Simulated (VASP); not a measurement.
**Bi2Te3 (Tellurobismuthite): Bi into a neighbouring Bi vacancy**

Wanted: the minimum-energy path in Bi2Te3 (Tellurobismuthite) for this move: Bi into a neighbouring Bi vacancy. The start is a cell from a database of measured crystal structures.

Method: PBE; plane waves and PAW (Bi, Te), in the first sound run; inputs show where later runs differ, in VASP 6.6.1.

### 1. The host crystal

The structure is trigonal, space group R-3m (No. 166). Conventional cell: a = 4.386 Å, b = 4.386 Å, c = 30.497 Å, α = 90.00°, β = 90.00°, γ = 120.00°. Nearest to Bi lie 6 Te at 3.07 to 3.25 Å. Nearest to Te lie 3 Bi at 3.07 Å. Nearest to Te lie 6 Bi at 3.25 Å. Farther neighbours and most contacts between anions are not listed.

Structure file:

```cif
data_structure
_symmetry_space_group_name_H-M 'P 1'
_symmetry_Int_Tables_number 1
_cell_length_a 10.4763
_cell_length_b 10.4763
_cell_length_c 10.4763
_cell_angle_alpha 24.166
_cell_angle_beta 24.166
_cell_angle_gamma 24.166
_cell_volume 169.36
loop_
_atom_site_label
_atom_site_type_symbol
_atom_site_fract_x
_atom_site_fract_y
_atom_site_fract_z
_atom_site_occupancy
Bi1 Bi 0.60000 0.60000 0.60000 1
Bi2 Bi 0.40000 0.40000 0.40000 1
Te3 Te 0.79050 0.79050 0.79050 1
Te4 Te 0.20950 0.20950 0.20950 1
Te5 Te 0.00000 0.00000 0.00000 1
```

### 2. Relax the host

The later steps need the crystal at this functional's own lattice; a raised cutoff keeps the stress reliable while the cell changes.

File INCAR:

```
SYSTEM = Bi2Te3
PREC = Accurate
ENCUT = 350
EDIFF = 1E-06
NELM = 120
ISMEAR = 0
SIGMA = 0.1
LREAL = .FALSE.
ALGO = Normal
GGA = PE
NBANDS = 20
LORBIT = 11
LWAVE = .FALSE.
LCHARG = .FALSE.
KPAR = 3
IBRION = 2
NSW = 40
ISIF = 3
EDIFFG = -0.02
POTIM = 0.4
```

File POSCAR:

```
Bi2Te3
1.0
    2.1930000000      1.2661291403     10.1656666667
   -2.1930000000      1.2661291403     10.1656666667
    0.0000000000     -2.5322582807     10.1656666667
Bi Te
2 3
Direct
    0.6000000000      0.6000000000      0.6000000000
    0.4000000000      0.4000000000      0.4000000000
    0.7905000000      0.7905000000      0.7905000000
    0.2095000000      0.2095000000      0.2095000000
    0.0000000000      0.0000000000      0.0000000000
```

File KPOINTS:

```
Automatic mesh
0
Gamma
5 5 5
0 0 0
```

Potentials, in the order of the species: Bi and Te (PBE family, release 64).

Launch:

```bash
$ mpirun -np 3 vasp_std
```

What it wrote:

```text
[banner, memory and clock lines left out]
running    3 mpi-ranks, on    1 nodes
 distrk:  each k-point on    1 cores,    3 groups
 distr:  one band on    1 cores,    1 groups

 POSCAR found type information on POSCAR BiTe
 POSCAR found :  2 types and       5 ions
 LDA part: xc-table for (Slater+PW92), standard interpolation
 POSCAR, INCAR and KPOINTS ok, starting setup
 FFT: planning ... GRIDC
 FFT: planning ... GRID_SOFT
 FFT: planning ... GRID
 WAVECAR not read
 entering main loop
       N       E                     dE             d eps       ncg     rms          rms(c)
DAV:   1     0.986962684950E+02    0.98696E+02   -0.78913E+03   760   0.796E+02
DAV:   2    -0.107857743699E+02   -0.10948E+03   -0.10636E+03  1032   0.141E+02
DAV:   3    -0.183703245993E+02   -0.75846E+01   -0.75071E+01   920   0.407E+01
DAV:   4    -0.185864362202E+02   -0.21611E+00   -0.21575E+00  1068   0.754E+00
DAV:   5    -0.185884947260E+02   -0.20585E-02   -0.20583E-02   924   0.762E-01    0.850E+00
DAV:   6    -0.183112746627E+02    0.27722E+00   -0.67001E-01   828   0.363E+00    0.591E+00
DAV:   7    -0.183166128185E+02   -0.53382E-02   -0.25450E-01   852   0.256E+00    0.135E+00
DAV:   8    -0.183182623090E+02   -0.16495E-02   -0.37209E-02   840   0.103E+00    0.701E-01
DAV:   9    -0.183175664887E+02    0.69582E-03   -0.33277E-03   884   0.342E-01    0.417E-01
DAV:  10    -0.183178122488E+02   -0.24576E-03   -0.17521E-03   860   0.187E-01    0.104E-01
DAV:  11    -0.183178200693E+02   -0.78205E-05   -0.12386E-04   988   0.563E-02    0.631E-02
DAV:  12    -0.183178252905E+02   -0.52213E-05   -0.16300E-05   936   0.216E-02    0.232E-02
DAV:  13    -0.183178274172E+02   -0.21266E-05   -0.36675E-06   824   0.105E-02    0.508E-03
DAV:  14    -0.183178278120E+02   -0.39477E-06   -0.45435E-07   424   0.375E-03
   1 F= -.18317828E+02 E0= -.18317764E+02  d E =-.183178E+02
 curvature:   0.00 expect dE= 0.000E+00 dE for cont linesearch  0.000E+00
 trial: gam= 0.00000 g(F)=  0.453E-04 g(S)=  0.915E-01 ort = 0.000E+00 (trialstep = 0.100E+01)
 search vector abs. value=  0.916E-01
 bond charge predicted
       N       E                     dE             d eps       ncg     rms          rms(c)
DAV:   1    -0.184701592900E+02   -0.15233E+00   -0.27702E+00   788   0.659E+00    0.197E+00
DAV:   2    -0.183860317598E+02    0.84128E-01   -0.20082E-01   824   0.208E+00    0.981E-01
DAV:   3    -0.183625360347E+02    0.23496E-01   -0.35416E-02   804   0.856E-01    0.370E-01
DAV:   4    -0.183527692995E+02    0.97667E-02   -0.12772E-02   812   0.456E-01    0.413E-01
DAV:   5    -0.183518153869E+02    0.95391E-03   -0.21326E-03  1028   0.187E-01    0.318E-01
DAV:   6    -0.183516558826E+02    0.15950E-03   -0.42000E-04   884   0.858E-02    0.156E-01
DAV:   7    -0.183516450694E+02    0.10813E-04   -0.15177E-04  1016   0.491E-02    0.535E-02
DAV:   8    -0.183516472579E+02   -0.21885E-05   -0.81920E-06   892   0.141E-02    0.253E-02
DAV:   9    -0.183516479104E+02   -0.65256E-06   -0.13135E-06   448   0.545E-03
   2 F= -.18351648E+02 E0= -.18351601E+02  d E =-.338201E-01
[... from here on, the cycles between the ionic steps are left out ...]
   3 F= -.18353703E+02 E0= -.18353653E+02  d E =-.358748E-01
   4 F= -.18357968E+02 E0= -.18357911E+02  d E =-.426565E-02
   5 F= -.18362352E+02 E0= -.18362275E+02  d E =-.864944E-02
   6 F= -.18364536E+02 E0= -.18364466E+02  d E =-.218448E-02
   7 F= -.18369886E+02 E0= -.18369835E+02  d E =-.753386E-02
   8 F= -.18375766E+02 E0= -.18375744E+02  d E =-.134141E-01
   9 F= -.18377817E+02 E0= -.18377800E+02  d E =-.205101E-02
  10 F= -.18378199E+02 E0= -.18378185E+02  d E =-.243297E-02
  11 F= -.18379199E+02 E0= -.18379189E+02  d E =-.999822E-03
  12 F= -.18380493E+02 E0= -.18380489E+02  d E =-.229407E-02
  13 F= -.18380346E+02 E0= -.18380346E+02  d E =-.214730E-02
  14 F= -.18380874E+02 E0= -.18380873E+02  d E =-.267531E-02
  15 F= -.18381156E+02 E0= -.18381154E+02  d E =-.281250E-03
  16 F= -.18381457E+02 E0= -.18381456E+02  d E =-.582992E-03
  17 F= -.18381772E+02 E0= -.18381771E+02  d E =-.314658E-03
  18 F= -.18381939E+02 E0= -.18381938E+02  d E =-.481982E-03
 curvature:  -2.46 expect dE=-0.151E-03 dE for cont linesearch -0.418E-07
 trial: gam= 0.24900 g(F)=  0.445E-04 g(S)=  0.168E-04 ort = 0.247E-05 (trialstep = 0.193E+01)
 search vector abs. value=  0.849E-04
 bond charge predicted
       N       E                     dE             d eps       ncg     rms          rms(c)
DAV:   1    -0.183820306313E+02   -0.91674E-04   -0.39756E-03   776   0.298E-01    0.330E-02
DAV:   2    -0.183820351169E+02   -0.44855E-05   -0.29423E-04   876   0.793E-02    0.253E-02
DAV:   3    -0.183820311253E+02    0.39916E-05   -0.13017E-05   888   0.179E-02    0.184E-02
DAV:   4    -0.183820287990E+02    0.23263E-05   -0.24272E-06   484   0.693E-03    0.911E-03
DAV:   5    -0.183820284182E+02    0.38080E-06   -0.53120E-06   796   0.911E-03
  19 F= -.18382028E+02 E0= -.18382027E+02  d E =-.890409E-04
 trial-energy change:   -0.000089  1 .order   -0.000087   -0.000119   -0.000054
 step:   3.5297(harm=  3.5297)  dis= 0.00347  next Energy=   -18.382049 (dE=-0.109E-03)
 reached required accuracy - stopping structural energy minimisation
```

Wall time 7.1 min (3 MPI ranks of Intel Xeon 6975P-C (Granite Rapids), shared host); peak memory 1.9 GiB.

The logs omit lines about the potential files and the build; timing stands in the text.

Parts of OUTCAR (step 2):

```text
ion  position               nearest neighbor table
   1  0.600  0.600  0.600-   4 3.07   4 3.07   4 3.07   5 3.25   5 3.25   5 3.25
   2  0.400  0.400  0.400-   3 3.07   3 3.07   3 3.07   5 3.25   5 3.25   5 3.25
   3  0.791  0.791  0.791-   2 3.07   2 3.07   2 3.07   4 3.64   4 3.64   4 3.64
   4  0.209  0.209  0.209-   1 3.07   1 3.07   1 3.07   3 3.64   3 3.64   3 3.64
   5  0.000  0.000  0.000-   1 3.25   2 3.25   1 3.25   1 3.25   2 3.25   2 3.25

  LATTYP: Found a trigonal (rhomboedric) cell.
 ALAT       =    10.4763118882
 COS(alpha) =     0.9123624111

 Subroutine GETGRP returns: Found 12 space group operations
 (whereof 12 operations were pure point group operations)

The static configuration has the point symmetry D_3d.

 Found     19 irreducible k-points:

   k-points           NKPTS =     19   k-points in BZ     NKDIM =     19   number of bands    NBANDS=     20

   dimension x,y,z NGX =    64 NGY =   64 NGZ =   64
   dimension x,y,z NGXF=   128 NGYF=  128 NGZF=  128

   ENCUT  =  350.0 eV  25.72 Ry    5.07 a.u.  15.98 15.98 15.98*2*pi/ulx,y,z

   NELECT =      28.0000    total number of electrons

 k-points in reciprocal lattice and weights: Automatic mesh
   0.00000000  0.00000000  0.00000000       0.008
   0.20000000  0.00000000  0.00000000       0.048
   0.40000000  0.00000000  0.00000000       0.048
   0.20000000  0.20000000  0.00000000       0.048
   0.40000000  0.20000000 -0.00000000       0.096
  -0.40000000  0.20000000  0.00000000       0.096
  -0.20000000  0.20000000  0.00000000       0.048
   0.40000000  0.40000000  0.00000000       0.048
  -0.40000000  0.40000000  0.00000000       0.048
[...]
0.40000000  0.40000000  0.40000000       0.016
  -0.40000000  0.40000000  0.40000000       0.048

 average (electrostatic) potential at core
       1 -62.6191       2 -62.6191       3 -89.2977       4 -89.2977       5 -89.1299

 E-fermi :   4.9983

 k-point     1 :       0.0000    0.0000    0.0000
  band No.  band energies     occupation
    ...
     10       3.4278      2.00000
     11       3.4278      2.00000
     12       4.1204      2.00000
     13       4.1204      2.00000
     14       4.7621      1.99916
     15       5.2344      0.00084
     16       5.7892      0.00000
     17       5.7892      0.00000
     18       6.7902      0.00000
     19       6.9942      0.00000
    ...

 k-point     2 :       0.2000    0.0000    0.0000
  band No.  band energies     occupation
    ...
     10       3.0949      2.00000
     11       3.5196      2.00000
     12       3.9536      2.00000
     13       4.0604      2.00000
     14       4.4060      2.00000
     15       5.9994      0.00000
     16       6.3291      0.00000
     17       6.4784      0.00000
     18       7.1493      0.00000
     19       7.2421      0.00000
    ...

 k-point     3 :       0.4000    0.0000    0.0000
  band No.  band energies     occupation
    ...
     10       2.3382      2.00000
     11       2.4266      2.00000
     12       3.3117      2.00000
     13       4.0468      2.00000
     14       4.2597      2.00000
     15       5.7086      0.00000
     16       6.3586      0.00000
     17       7.1170      0.00000
     18       7.7134      0.00000
     19       8.2500      0.00000
    ...

  Total        0.0061517      0.0061517      0.0539274      0.0000000     -0.0000000      0.0000000
  in kB        0.0543313      0.0543313      0.4762843      0.0000000     -0.0000000      0.0000000
  external PRESSURE =       0.1949823 kB  Pullay stress =       0.0000000 kB

  energy-cutoff  :      350.00
  volume of cell :      181.41
      direct lattice vectors                 reciprocal lattice vectors
     2.222364828  1.283082932 10.603083233     0.224985562  0.129895475  0.031437397
    -2.222364828  1.283082932 10.603083233    -0.224985562  0.129895475  0.031437397
     0.000000000 -2.566165863 10.603083233     0.000000000 -0.259790950  0.031437397

 POSITION                                       TOTAL-FORCE (eV/Angst)
 -----------------------------------------------------------------------------------
      0.00000     -0.00000     19.15872         0.000000     -0.000000      0.016875
      0.00000     -0.00000     12.65053        -0.000000      0.000000     -0.016875
      0.00000     -0.00000     24.98009        -0.000000      0.000000     -0.001694
      0.00000     -0.00000      6.82916         0.000000     -0.000000      0.001694
      0.00000     -0.00000      0.00000        -0.000000      0.000000     -0.000000
 -----------------------------------------------------------------------------------
    total drift:                                0.000000     -0.000000      0.000000

  FREE ENERGIE OF THE ION-ELECTRON SYSTEM (eV)
  ---------------------------------------------------
  free  energy   TOTEN  =       -18.3820284182 eV

  energy  without entropy=      -18.3820249941  energy(sigma->0) =      -18.38202671

 reached required accuracy - stopping structural energy minimisation

 total charge
# of ion       s       p       d       tot
------------------------------------------
    1        1.804   1.580   0.120   3.505
    2        1.804   1.580   0.120   3.505
    3        1.401   1.916   0.019   3.336
    4        1.401   1.916   0.019   3.336
    5        1.382   1.972   0.020   3.374
--------------------------------------------------
tot          7.794   8.963   0.299  17.056

[... 3 further parts left out ...]
```

CONTCAR:

```
Bi2Te3
   1.00000000000000
     2.2223648280525885    1.2830829316789951   10.6030832330465792
    -2.2223648280525885    1.2830829316789951   10.6030832330465792
     0.0000000000000000   -2.5661658634636688   10.6030832330471210
  Bi              Te
     2     3
Direct
     0.6023001757983716    0.6023001757983716    0.6023001757983718
     0.3976998242016284    0.3976998242016284    0.3976998242016282
     0.7853088984934647    0.7853088984934647    0.7853088984934652
     0.2146911015065351    0.2146911015065351    0.2146911015065348
     0.0000000000000000    0.0000000000000000    0.0000000000000000
```

The gap is read on the k-mesh alone, so it is an upper bound where the band edges lie off the mesh. The data set Bi keeps the semicore shell frozen, which is cheaper and a little less accurate. The run keeps the 12 symmetry operations of its start, so it cannot find a distortion of lower symmetry.

The steps of the relaxation:

| step | energy less that of the first step (eV) | largest force (eV/Å) | pressure (GPa) | volume (Å³) |
| --- | --- | --- | --- | --- |
| 1 | 0.0000 | 0.0196 | 1.88 | 169.36 |
| 2 | -0.0338 | 0.2872 | -0.42 | 177.27 |
| 3 | -0.0359 | 0.2368 | 0.00 | 175.68 |
| 4 | -0.0401 | 0.1844 | 0.00 | 176.07 |
| 5 | -0.0445 | 0.1218 | 0.02 | 177.04 |
| 6 | -0.0467 | 0.1069 | -0.01 | 177.36 |
| 7 | -0.0521 | 0.0618 | -0.10 | 178.31 |
| 8 | -0.0579 | 0.0715 | -0.26 | 180.23 |
| 9 | -0.0600 | 0.0286 | 0.00 | 179.56 |
| 10 | -0.0604 | 0.0017 | 0.16 | 179.14 |
| 11 | -0.0614 | 0.0024 | 0.16 | 179.36 |
| 12 | -0.0627 | 0.0067 | 0.18 | 179.77 |
| 13 | -0.0625 | 0.0171 | 0.22 | 180.59 |
| 14 | -0.0630 | 0.0114 | 0.20 | 180.16 |
| 15 | -0.0633 | 0.0627 | -0.18 | 181.85 |
| 16 | -0.0636 | 0.0395 | -0.02 | 181.14 |
| 17 | -0.0639 | 0.0255 | -0.02 | 181.30 |
| 18 | -0.0641 | 0.0234 | -0.02 | 181.53 |
| 19 | -0.0642 | 0.0169 | 0.02 | 181.41 |

| conventional cell, symmetrised | before | after | change |
| --- | --- | --- | --- |
| a (Å) | 4.386 | 4.445 | +1.3 % |
| b (Å) | 4.386 | 4.445 | +1.3 % |
| c (Å) | 30.497 | 31.809 | +4.3 % |
| volume (Å³/atom) | 33.87 | 36.28 | +7.1 % |

The atoms that moved most (Å, as changes of fractional coordinates times the final cell):

| atom | dx | dy | dz | length |
| --- | --- | --- | --- | --- |
| Te4 | 0.000 | 0.000 | 0.165 | 0.165 |
| Te3 | 0.000 | 0.000 | -0.165 | 0.165 |
| Bi2 | 0.000 | 0.000 | -0.073 | 0.073 |
| Bi1 | 0.000 | 0.000 | 0.073 | 0.073 |

Final coordinates:

```
Bi Te
1.0
     2.22236    1.28308   10.60308
    -2.22236    1.28308   10.60308
     0.00000   -2.56617   10.60308
Bi Te
2 3
Direct
  0.60230 0.60230 0.60230
  0.39770 0.39770 0.39770
  0.78531 0.78531 0.78531
  0.21469 0.21469 0.21469
  0.00000 0.00000 0.00000
```

This step gave:

- electronic cycles: 138
- electrons: 28
- free energy (TOTEN): -18.38 eV
- Fermi energy: 4.998 eV
- labelled metallic, from the levels on this mesh: no
- gap on the k-mesh: 0.4723 eV
- least direct gap on the k-mesh: 0.4723 eV

The run ended after 19 ionic steps, 0.064 eV below its first step, once forces and stress met EDIFFG = -0.02.

An edge changed by 4 % against the database cell. Without a dispersion term, weakly bound directions of a crystal swell by this much or more.

(Part 1 of 5 ends here.)

[Lines on the potential files, build, host, timing and source positions are cut from VASP's logs without a mark.]

[Logs are printed without paths, hosts, clocks, repeated set-up lines and the standing remarks that a program may print on its own settings, such as how far it seeks lower states.]

[Hosts, paths, dates, database ids (printed as entryN), source tags and the programs' standing remarks are cut or masked in the printed files.]

[Runs that stopped without an error message from VASP are left out.]
